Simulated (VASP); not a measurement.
# PbS: convergence with the plane-wave cutoff and smearing, part 4 of 4

Aim: find what the plane-wave cutoff and smearing change for PbS, and what they cost. The series runs use LDA. The start is a computed cell from the Materials Project.

VASP 6.6.1; LDA; plane waves and PAW (Pb_d, S).

Still holding for the runs below: Spin-orbit coupling is off here; with elements this heavy it splits and shifts levels by tenths of an eV or more.

So far. Step 18 (Smearing: ISMEAR = 1, SIGMA = 0.1): Against the run before the energy at zero width stays within 0.01 meV an atom and the pressure within 0.01 GPa, after 12 cycles in 20 s. The entropy term T·S comes to 0.05 meV an atom in size.

## Step 19: Smearing: ISMEAR = 1, SIGMA = 0.2

File INCAR:

```
SYSTEM = PbS
PREC = Accurate
ENCUT = 400
EDIFF = 1E-06
NELM = 100
ISMEAR = 1
SIGMA = 0.2
LREAL = .FALSE.
ALGO = Normal
GGA = CA
NBANDS = 49
LORBIT = 11
LWAVE = .FALSE.
LCHARG = .FALSE.
KPAR = 4
NCORE = 2
ISIF = 2
```

File POSCAR:

```
PbS
1.0
    8.4331939300      0.0000000000      0.0000000000
    0.0000000000      4.2305071600      0.0000000000
    0.0000000000      0.0000000000      5.9824948000
Pb S
4 4
Direct
    0.1237649400      0.7500000000      0.7500887600
    0.6237649400      0.7500000000      0.7499112400
    0.8762350600      0.2500000000      0.2499112400
    0.3762350600      0.2500000000      0.2500887600
    0.8747563400      0.2500000000      0.7509490300
    0.3747563400      0.2500000000      0.7490509700
    0.1252436600      0.7500000000      0.2490509700
    0.6252436600      0.7500000000      0.2509490300
```

File KPOINTS:

```
Automatic mesh
0
Gamma
3 5 4
0 0 0
```

PAW data sets: Pb_d and S (PBE family, release 64).

Launch:

```console
$ mpirun -np 8 vasp_std
```

Output:

```text
[... set-up lines as in an earlier step ...]
 entering main loop
       N       E                     dE             d eps       ncg     rms          rms(c)
DAV:   1     0.859531424091E+03    0.85953E+03   -0.31475E+04  1764   0.146E+03
DAV:   2     0.775439957297E+02   -0.78199E+03   -0.75619E+03  1823   0.433E+02
DAV:   3    -0.348572700013E+02   -0.11240E+03   -0.10720E+03  2336   0.192E+02
DAV:   4    -0.416062705223E+02   -0.67490E+01   -0.66593E+01  2215   0.479E+01
[...]
DAV:  10    -0.400357265061E+02   -0.20966E-03   -0.14119E-03  2222   0.181E-01    0.384E-02
DAV:  11    -0.400357450776E+02   -0.18572E-04   -0.95919E-05  2454   0.505E-02    0.104E-02
DAV:  12    -0.400357459775E+02   -0.89987E-06   -0.94668E-06  1765   0.102E-02
   1 F= -.40035746E+02 E0= -.40035810E+02  d E =0.191165E-03
```

It took 25 s on 8 MPI ranks of Intel Xeon Platinum 8488C (Sapphire Rapids), shared host; peak memory 1.5 GiB; 2.4 min of CPU time.

Parts of OUTCAR (step 19):

```text
  Total       -4.8447913     -5.0093615     -4.3711863      0.0000000      0.0000000      0.0000000
  in kB      -36.3679485    -37.6033125    -32.8127813      0.0000000      0.0000000      0.0000000
  external PRESSURE =     -35.5946808 kB  Pullay stress =       0.0000000 kB

 POSITION                                       TOTAL-FORCE (eV/Angst)
 -----------------------------------------------------------------------------------
      1.04373      3.17288      4.48740         0.008697     -0.000000     -0.000017
      5.26033      3.17288      4.48634         0.008697     -0.000000      0.000017
      7.38946      1.05763      1.49509        -0.008697      0.000000      0.000017
      3.17286      1.05763      1.49615        -0.008697      0.000000     -0.000017
      7.37699      1.05763      4.49255         0.003583      0.000000     -0.006310
      3.16039      1.05763      4.48119         0.003583     -0.000000      0.006310
      1.05620      3.17288      1.48995        -0.003583      0.000000      0.006310
      5.27280      3.17288      1.50130        -0.003583     -0.000000     -0.006310
 -----------------------------------------------------------------------------------
    total drift:                                0.000000     -0.000000     -0.000000

  FREE ENERGIE OF THE ION-ELECTRON SYSTEM (eV)
  ---------------------------------------------------
  free  energy   TOTEN  =       -40.0357459775 eV

  energy  without entropy=      -40.0359371422  energy(sigma->0) =      -40.03580970

[... 2 parts as in an earlier step ...]

[... 1 further part left out ...]
[key lines of the parts left out:]
E-fermi :   5.3612
```

Against the run before the energy at zero width moves by +0.07 meV an atom and the pressure by -0.01 GPa, after 12 cycles in 25 s. The entropy term T·S comes to 0.02 meV an atom in size.

## Step 20: Smearing: ISMEAR = 1, SIGMA = 0.5

INCAR: that of step 19 with these lines changed.

```diff
@@ -6,3 +6,3 @@
 ISMEAR = 1
-SIGMA = 0.2
+SIGMA = 0.5
 LREAL = .FALSE.
```

POSCAR is that of step 19.

KPOINTS is that of step 19.

Launch:

```console
$ mpirun -np 8 vasp_std
```

Output:

```text
[... set-up lines as in an earlier step ...]
 entering main loop
       N       E                     dE             d eps       ncg     rms          rms(c)
DAV:   1     0.859531692142E+03    0.85953E+03   -0.31475E+04  1764   0.146E+03
DAV:   2     0.775476873993E+02   -0.78198E+03   -0.75618E+03  1823   0.433E+02
DAV:   3    -0.348524287783E+02   -0.11240E+03   -0.10716E+03  2336   0.192E+02
DAV:   4    -0.415982841242E+02   -0.67459E+01   -0.66651E+01  2215   0.479E+01
[...]
DAV:  10    -0.400225595499E+02   -0.21457E-03   -0.14294E-03  2184   0.177E-01    0.376E-02
DAV:  11    -0.400225780173E+02   -0.18467E-04   -0.96258E-05  2494   0.524E-02    0.110E-02
DAV:  12    -0.400225788875E+02   -0.87023E-06   -0.69936E-06  1757   0.926E-03
   1 F= -.40022579E+02 E0= -.40047021E+02  d E =0.733278E-01
```

Wall time 22 s (8 MPI ranks); peak memory 1.5 GiB.

Parts of OUTCAR (step 20):

```text
  Total       -4.9998649     -5.2104017     -4.4283792      0.0000000      0.0000000      0.0000000
  in kB      -37.5320256    -39.1124429    -33.2421064      0.0000000      0.0000000      0.0000000
  external PRESSURE =     -36.6288583 kB  Pullay stress =       0.0000000 kB

 POSITION                                       TOTAL-FORCE (eV/Angst)
 -----------------------------------------------------------------------------------
      1.04373      3.17288      4.48740         0.009477      0.000000      0.000007
      5.26033      3.17288      4.48634         0.009477      0.000000     -0.000007
      7.38946      1.05763      1.49509        -0.009477     -0.000000     -0.000007
      3.17286      1.05763      1.49615        -0.009477      0.000000      0.000007
      7.37699      1.05763      4.49255         0.004048      0.000000     -0.006470
      3.16039      1.05763      4.48119         0.004048      0.000000      0.006470
      1.05620      3.17288      1.48995        -0.004048      0.000000      0.006470
      5.27280      3.17288      1.50130        -0.004048      0.000000     -0.006470
 -----------------------------------------------------------------------------------
    total drift:                                0.000000     -0.000000     -0.000000

  FREE ENERGIE OF THE ION-ELECTRON SYSTEM (eV)
  ---------------------------------------------------
  free  energy   TOTEN  =       -40.0225788875 eV

  energy  without entropy=      -40.0959066730  energy(sigma->0) =      -40.04702148

[... 2 parts as in an earlier step ...]

[... 1 further part left out ...]
[key lines of the parts left out:]
E-fermi :   5.1103
```

Against the run before the energy at zero width moves by -1.40 meV an atom and the pressure by -0.10 GPa, after 12 cycles in 22 s. The entropy term T·S comes to 9.17 meV an atom in size.

## Step 21: Smearing: ISMEAR = -5

INCAR: that of step 20 with these lines changed.

```diff
@@ -5,4 +5,4 @@
 NELM = 100
-ISMEAR = 1
-SIGMA = 0.5
+ISMEAR = -5
+SIGMA = 0.05
 LREAL = .FALSE.
```

POSCAR is that of step 20.

KPOINTS is that of step 20.

Launch:

```console
$ mpirun -np 8 vasp_std
```

Output:

```text
[... set-up lines as in an earlier step ...]
 entering main loop
       N       E                     dE             d eps       ncg     rms          rms(c)
DAV:   1     0.859505640585E+03    0.85951E+03   -0.31475E+04  1764   0.146E+03
DAV:   2     0.775406211882E+02   -0.78197E+03   -0.75528E+03  1823   0.433E+02
DAV:   3    -0.348570260336E+02   -0.11240E+03   -0.10704E+03  2336   0.192E+02
DAV:   4    -0.416066761676E+02   -0.67497E+01   -0.66550E+01  2215   0.479E+01
[... 1 cycle as in an earlier step ...]
DAV:   6    -0.400348730834E+02    0.18358E+01   -0.47234E+00  2363   0.124E+01    0.474E+00
DAV:   7    -0.400483348550E+02   -0.13462E-01   -0.86303E-01  2534   0.339E+00    0.249E+00
DAV:   8    -0.400401529972E+02    0.81819E-02   -0.84264E-02  2298   0.190E+00    0.288E-01
DAV:   9    -0.400362446330E+02    0.39084E-02   -0.16188E-02  2415   0.774E-01    0.114E-01
DAV:  10    -0.400364529234E+02   -0.20829E-03   -0.13765E-03  2168   0.172E-01    0.378E-02
DAV:  11    -0.400364711046E+02   -0.18181E-04   -0.94375E-05  2534   0.532E-02    0.108E-02
DAV:  12    -0.400364718678E+02   -0.76327E-06   -0.62054E-06  1749   0.881E-03
   1 F= -.40036472E+02 E0= -.40036472E+02  d E =0.000000E+00
```

Run time: 25 s. Hardware: 8 MPI ranks; peak memory 1.5 GiB; 2.5 min of CPU time.

OUTCAR, selected parts (step 21):

```text
  Total       -4.8365089     -5.0024665     -4.3638120      0.0000000      0.0000000      0.0000000
  in kB      -36.3057759    -37.5515544    -32.7574259      0.0000000      0.0000000      0.0000000
  external PRESSURE =     -35.5382521 kB  Pullay stress =       0.0000000 kB

  FREE ENERGIE OF THE ION-ELECTRON SYSTEM (eV)
  ---------------------------------------------------
  free  energy   TOTEN  =       -40.0364718678 eV

  energy  without entropy=      -40.0364718678  energy(sigma->0) =      -40.03647187

[... 3 parts as in an earlier step ...]

[... 1 further part left out ...]
[key lines of the parts left out:]
E-fermi :   5.2873
```

Against the first of the series the energy at zero width stays within 0.01 meV an atom and the pressure within 0.01 GPa, after 12 cycles in 25 s.

## Step 22: The smearing series as a table

This step: convergence of LDA results with the smearing; plane waves and PAW (VASP 6.6.1).

No new run; the numbers come from the runs before.

Differences are taken from the run with ISMEAR = -1, SIGMA = 0.01. Results of the series, by row:

| setting | status | energy less the reference (meV/atom) | pressure (GPa) | largest force difference (meV/Å) | gap (eV) | SCF cycles | wall time (s) |
| --- | --- | --- | --- | --- | --- | --- | --- |
| ISMEAR = -1, SIGMA = 0.01 | converged | 0 | -3.554 | 0 | 0.2831 | 12 | 23 |
| ISMEAR = -1, SIGMA = 0.05 | converged | 0.04213 | -3.563 | 0.13 | 0.2836 | 12 | 23 |
| ISMEAR = -1, SIGMA = 0.1 | converged | 0.1266 | -3.587 | 0.464 | 0.2849 | 12 | 24 |
| ISMEAR = -1, SIGMA = 0.2 | converged | 1.866 | -3.621 | 0.782 | 0.2881 | 12 | 18.8 |
| ISMEAR = -1, SIGMA = 0.5 | converged | 42.3 | -3.357 | 2.328 | 0.3231 | 20 | 29 |
| ISMEAR = 1, SIGMA = 0.01 | converged | 0.00161 | -3.554 | 0 | 0.2831 | 12 | 18.4 |
| ISMEAR = 1, SIGMA = 0.05 | converged | 0.008051 | -3.554 | 0 | 0.2831 | 12 | 21 |
| ISMEAR = 1, SIGMA = 0.1 | converged | 0.009817 | -3.552 | 0.022 | 0.283 | 12 | 20 |
| ISMEAR = 1, SIGMA = 0.2 | converged | 0.08277 | -3.559 | 0.086 | 0.2834 | 12 | 25 |
| ISMEAR = 1, SIGMA = 0.5 | converged | -1.319 | -3.663 | 0.866 | 0.283 | 12 | 22 |
| ISMEAR = -5 | converged | -1.25e-6 | -3.554 | 0 | 0.2831 | 12 | 25 |

## Step 23: Outcome

* plane-wave cutoff from which the energy stays within 10 meV/atom of the reference: ENCUT = 260
* plane-wave cutoff from which the energy stays within 1 meV/atom of the reference: ENCUT = 300
* plane-wave cutoff from which the pressure stays within 0.2 GPa of the reference: ENCUT = 410
* spread of the pressure over the plane-wave cutoff: 119 GPa
* spread of the energy over the plane-wave cutoff: 1461 meV/atom
* spread of the pressure over the smearing: 0.306 GPa
* spread of the energy over the smearing: 43.6 meV/atom

What this shows: From ENCUT = 300 on, the energy stays within 1 meV an atom of the reference, at 53 % of its time. The pressure holds within 0.2 GPa from ENCUT = 410 on. These cutoffs are 0.6 to 2 times the default of the data sets, about 260 eV; at the default the run is off by +3.5 meV an atom, -0.52 GPa, 0.6 meV/Å in forces, and at 1.3 times by +0.1 meV an atom, -0.29 GPa, 0.2 meV/Å in forces. Energy differences between like cells converge faster than these totals. The usual rule keeps the entropy term T·S under 1 meV an atom, which holds up to a width of 0.05 eV for Fermi-Dirac and 0.2 eV for first-order Methfessel-Paxton. Farthest in energy from the narrowest smearing lies ISMEAR = -1, SIGMA = 0.5 (+42.3 meV an atom, +0.20 GPa, 2.3 meV/Å in forces). Methfessel-Paxton smearing is made for metals and can give negative occupations at band edges. Differences are taken from the run with ENCUT = 520, which is itself not the exact limit. The runs at ENCUT = 160; ENCUT = 190; ENCUT = 230 are over 30 meV an atom or 2 GPa off and describe the material poorly.

[Lines on the potential files, build, host, timing and source positions are cut from VASP's logs without a mark.]

[Logs are printed without paths, hosts, clocks, repeated set-up lines and the standing remarks that a program may print on its own settings, such as how far it seeks lower states.]

[Hosts, paths, dates, database ids (printed as entryN), source tags and the programs' standing remarks are cut or masked in the printed files.]

[A measured line is paired with the nearest computed mode of its activity, which favours agreement.]

[In band tables of VASP the shares of atoms and orbitals are scaled to a sum of 1 inside the atoms' spheres.]
